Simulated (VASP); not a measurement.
# BeSe: lattice, stiffness and zone-centre modes, part 2 of 2

What lattice, stiffness and vibrations does BeSe have at one level of theory? The starting structure is a measured crystal structure from the Crystallography Open Database. All runs use LDA.

VASP 6.6.1.

So far. Step 3 (Elastic constants): The elastic tensor has C11 = 138.0, C12 = 56.8, C44 = 70.5 GPa; its Hill averages are a bulk modulus of 83.9 and a shear modulus of 56.5 GPa. Step 4 (Modes of the relaxed cell): The zone-centre modes at 16.461 Å³ an atom are T2 520.5 cm⁻¹.

The database entry behind the starting cell differs from later determinations by our own check (about 1.3 % short), so it need not match the best structure at ambient conditions.

### 5. Modes at 0.97 of that volume

Level of this step: LDA; plane waves and PAW (Se, Be) (VASP).

Shape and positions were first relaxed at this volume, in a run that isn't shown.

The input, INCAR:

```
SYSTEM = BeSe
PREC = Accurate
ENCUT = 500
EDIFF = 1E-08
NELM = 100
ISMEAR = 0
SIGMA = 0.03
LREAL = .FALSE.
ALGO = Normal
GGA = CA
NBANDS = 10
LORBIT = 11
LWAVE = .FALSE.
LCHARG = .FALSE.
KPAR = 4
IBRION = 8
LEPSILON = .TRUE.
LPEAD = .TRUE.
ISIF = 2
```

The input, POSCAR:

```
BeSe
1.0
    0.0000000000      2.5181139219      2.5181139219
    2.5181139219      0.0000000000      2.5181139219
    2.5181139219      2.5181139219      0.0000000000
Se Be
1 1
Direct
    0.7500000000      0.7500000000      0.7500000000
    0.0000000000      0.0000000000      0.0000000000
```

The input, KPOINTS:

```
Automatic mesh
0
Gamma
14 14 14
0 0 0
```

The projector-augmented-wave data sets are Se and Be (LDA family, release 64).

The run is started by

```
$ mpirun -np 4 vasp_std
```

The log of the run:

```text
[... set-up lines as in an earlier step ...]
 entering main loop
       N       E                     dE             d eps       ncg     rms          rms(c)
DAV:   1     0.199149315122E+02    0.19915E+02   -0.36718E+03  2080   0.661E+02
DAV:   2    -0.917429281844E+01   -0.29089E+02   -0.27936E+02  2842   0.106E+02
DAV:   3    -0.102246855977E+02   -0.10504E+01   -0.10491E+01  2522   0.220E+01
DAV:   4    -0.102289783172E+02   -0.42927E-02   -0.42924E-02  2604   0.156E+00
[...]
DAV:  10    -0.100023880040E+02   -0.11171E-05   -0.14403E-06  2422   0.835E-03    0.524E-03
DAV:  11    -0.100023879657E+02    0.38275E-07   -0.77779E-08  2514   0.187E-03    0.371E-04
DAV:  12    -0.100023879690E+02   -0.32402E-08   -0.28983E-09  1926   0.366E-04
   1 F= -.10002388E+02 E0= -.10002388E+02  d E =-.187197E-16
 Linear response reoptimize wavefunctions to high precision
DAV:   1    -0.100023879689E+02    0.23192E-10   -0.26923E-10  1900   0.107E-04
 Linear response to external field (no local field effect), progress :
  Direction:   1
[...]
first order change of Fermi-energy   0.23891E-03
 force on displaced ion       1 direction 1 :  -8.758   0.000   0.000
 Born effective charge ion    1 direction 1 :  -1.437   0.000   0.000
 Linear response progress:
  Degree of freedom:   2/  2
       N       E                     dE             d eps       ncg     rms          rms(c)
RMM:   1    -0.104300241156E-01   -0.10430E-01   -0.90811E-03 20362   0.598E-01
RMM:   2    -0.896843395357E-02    0.14616E-02   -0.32384E-04 13701   0.133E-01    0.672E-02
RMM:   3    -0.894847317028E-02    0.19961E-04   -0.88904E-06 14434   0.371E-02    0.369E-02
RMM:   4    -0.903500953769E-02   -0.86536E-04   -0.28995E-05 14014   0.414E-02    0.333E-03
RMM:   5    -0.903578629587E-02   -0.77676E-06    0.62151E-06 14866   0.513E-03    0.705E-04
RMM:   6    -0.903628089166E-02   -0.49460E-06   -0.36313E-07 14692   0.545E-04    0.320E-04
RMM:   7    -0.903539317041E-02    0.88772E-06   -0.39272E-07 14985   0.332E-04    0.395E-05
RMM:   8    -0.903539001155E-02    0.31589E-08    0.66961E-08 15293   0.564E-05    0.124E-05
 first order change of Fermi-energy   0.42254E-04
 force on displaced ion       2 direction 1 :  -8.758   0.000   0.000
 Born effective charge ion    2 direction 1 :   1.437   0.000   0.000
 Born effective charges drift removed
 Linear response finished
```

It took 2.7 min on 4 MPI ranks of AMD EPYC 7R43, shared host; peak memory 2.2 GiB.

Parts of OUTCAR (step 5):

```text
  Total        0.5384924      0.5384924      0.5384924      0.0000000     -0.0000000     -0.0000000
  in kB       27.0168085     27.0168085     27.0168085      0.0000000     -0.0000000     -0.0000000
  external PRESSURE =      27.0168085 kB  Pullay stress =       0.0000000 kB

 POSITION                                       TOTAL-FORCE (eV/Angst)
 -----------------------------------------------------------------------------------
      3.77717      3.77717      3.77717        -0.000000     -0.000000      0.000000
      0.00000      0.00000      0.00000         0.000000      0.000000     -0.000000
 -----------------------------------------------------------------------------------
    total drift:                                0.000000      0.000000      0.000000

 MACROSCOPIC STATIC DIELECTRIC TENSOR (including local field effects in DFT)
 ------------------------------------------------------
           6.158107    -0.000000    -0.000000
           0.000000     6.158107    -0.000000
           0.000000     0.000000     6.158107
 ------------------------------------------------------

 MACROSCOPIC STATIC DIELECTRIC TENSOR IONIC CONTRIBUTION
 ------------------------------------------------------
           1.337268    -0.000000    -0.000000
          -0.000000     1.337268     0.000000
          -0.000000     0.000000     1.337268
 ------------------------------------------------------

[... 1 part as in an earlier step ...]

[... 1 further part left out ...]
```

The zone-centre modes at 15.967 Å³ an atom are T2 542.6 cm⁻¹.

### 6. Modes at 1.03 of that volume

Shape and positions were first relaxed at this volume, in a run that isn't shown.

INCAR is that of step 5.

The input, POSCAR:

```
BeSe
1.0
    0.0000000000      2.5689986197      2.5689986197
    2.5689986197      0.0000000000      2.5689986197
    2.5689986197      2.5689986197      0.0000000000
Se Be
1 1
Direct
    0.7500000000      0.7500000000      0.7500000000
    0.0000000000      0.0000000000      0.0000000000
```

KPOINTS is that of step 5.

The run is started by

```
$ mpirun -np 4 vasp_std
```

The log of the run:

```text
[... set-up lines as in an earlier step ...]
 entering main loop
       N       E                     dE             d eps       ncg     rms          rms(c)
DAV:   1     0.196081521616E+02    0.19608E+02   -0.36994E+03  2088   0.654E+02
DAV:   2    -0.912313859592E+01   -0.28731E+02   -0.27592E+02  2822   0.106E+02
DAV:   3    -0.101827810018E+02   -0.10596E+01   -0.10583E+01  2560   0.219E+01
DAV:   4    -0.101868740100E+02   -0.40930E-02   -0.40927E-02  2542   0.154E+00
[...]
DAV:  11    -0.100031504289E+02   -0.45767E-06   -0.94300E-07  2382   0.497E-03    0.401E-03
DAV:  12    -0.100031503972E+02    0.31697E-07   -0.80751E-08  2440   0.163E-03    0.374E-04
DAV:  13    -0.100031503986E+02   -0.14514E-08   -0.15005E-08  1396   0.608E-04
   1 F= -.10003150E+02 E0= -.10003150E+02  d E =-.868442E-21
 Linear response reoptimize wavefunctions to high precision
DAV:   1    -0.100031503982E+02    0.46498E-09   -0.20514E-09  2010   0.240E-04
DAV:   2    -0.100031503982E+02    0.73896E-12   -0.55780E-11  1278   0.532E-05
 Linear response to external field (no local field effect), progress :
[...]
first order change of Fermi-energy   0.14332E-03
 force on displaced ion       1 direction 1 :  -7.413   0.000   0.000
 Born effective charge ion    1 direction 1 :  -1.525   0.000   0.000
 Linear response progress:
  Degree of freedom:   2/  2
       N       E                     dE             d eps       ncg     rms          rms(c)
RMM:   1    -0.985029118040E-02   -0.98503E-02   -0.82982E-03 20331   0.578E-01
RMM:   2    -0.848535771613E-02    0.13649E-02   -0.31735E-04 13656   0.128E-01    0.621E-02
RMM:   3    -0.847382804310E-02    0.11530E-04   -0.10546E-05 14431   0.322E-02    0.345E-02
RMM:   4    -0.854633257165E-02   -0.72505E-04   -0.27999E-05 14026   0.364E-02    0.324E-03
RMM:   5    -0.854466842069E-02    0.16642E-05    0.43687E-06 14829   0.485E-03    0.655E-04
RMM:   6    -0.854471135745E-02   -0.42937E-07   -0.38427E-07 14670   0.527E-04    0.297E-04
RMM:   7    -0.854371268332E-02    0.99867E-06   -0.32057E-07 14904   0.319E-04    0.388E-05
RMM:   8    -0.854371752691E-02   -0.48436E-08    0.52810E-08 15238   0.535E-05    0.122E-05
 first order change of Fermi-energy   0.94332E-05
 force on displaced ion       2 direction 1 :  -7.422  -0.000  -0.000
 Born effective charge ion    2 direction 1 :   1.525   0.000   0.000
 Born effective charges drift removed
 Linear response finished
```

Run time: 2.8 min. Hardware: 4 MPI ranks; peak memory 2.2 GiB; 11 min of CPU time.

OUTCAR, selected parts (step 6):

```text
  Total       -0.4977774     -0.4977774     -0.4977774      0.0000000      0.0000000      0.0000000
  in kB      -23.5192847    -23.5192847    -23.5192847      0.0000000      0.0000000      0.0000000
  external PRESSURE =     -23.5192847 kB  Pullay stress =       0.0000000 kB

 POSITION                                       TOTAL-FORCE (eV/Angst)
 -----------------------------------------------------------------------------------
      3.85350      3.85350      3.85350        -0.000000     -0.000000      0.000000
      0.00000      0.00000      0.00000         0.000000      0.000000     -0.000000
 -----------------------------------------------------------------------------------
    total drift:                                0.000000      0.000000      0.000000

 MACROSCOPIC STATIC DIELECTRIC TENSOR (including local field effects in DFT)
 ------------------------------------------------------
           6.078102    -0.000000     0.000000
           0.000000     6.078102     0.000000
           0.000000     0.000000     6.078102
 ------------------------------------------------------

 MACROSCOPIC STATIC DIELECTRIC TENSOR IONIC CONTRIBUTION
 ------------------------------------------------------
           1.674755     0.000000    -0.000000
           0.000000     1.674755    -0.000000
          -0.000000    -0.000000     1.674755
 ------------------------------------------------------

[... 1 part as in an earlier step ...]

[... 1 further part left out ...]
```

The zone-centre modes at 16.955 Å³ an atom are T2 499.4 cm⁻¹.

### 7. The runs compared

```
                         run  volume (Å³/atom)     T2  core minutes
                  relaxation            16.461      -         0.187
           elastic constants            16.461      -          10.5
   modes of the relaxed cell            16.461  520.5          11.7
modes at 0.97 of that volume            15.967  542.6          10.8
modes at 1.03 of that volume            16.955  499.4          11.2
```

Modes are in cm⁻¹, degenerate ones as one, matched by symmetry and order. A number in brackets counts the listed modes of one symmetry from the lowest. The symmetry labels come from an automatic analysis and can be wrong where levels nearly coincide. Core minutes are wall time times ranks of the run shown, on a shared host.

### 8. Results

- relaxed volume: 16.46 Å³/atom
- bulk modulus from two volumes: 84.4 GPa
- Hill shear modulus: 56.5 GPa
- mode T2: 520.5 cm⁻¹
- Grüneisen parameter of T2: 1.38

At the LDA level BeSe relaxes to 16.46 Å³ an atom. The bulk modulus is 84.4 GPa from the pressures at two volumes and 83.9 GPa as the Hill average of the elastic tensor, so the two routes agree. The mode Grüneisen parameters, from the cells at 0.97 and 1.03 of the volume, come to 1.38 (T2). The dielectric constants and Born charges in the logs aren't compared here; at a small gap they can be far off, and in a run without a gap they mean nothing. The frequencies are harmonic, and the splitting of polar modes by their long-range field is left out. All values are for a static lattice. Further runs on this material are not shown.

[Lines on the potential files, build, host, timing and source positions are cut from VASP's logs without a mark.]

[Logs are printed without paths, hosts, clocks, repeated set-up lines and the standing remarks that a program may print on its own settings, such as how far it seeks lower states.]

[Hosts, paths, dates, database ids (printed as entryN), source tags and the programs' standing remarks are cut or masked in the printed files.]
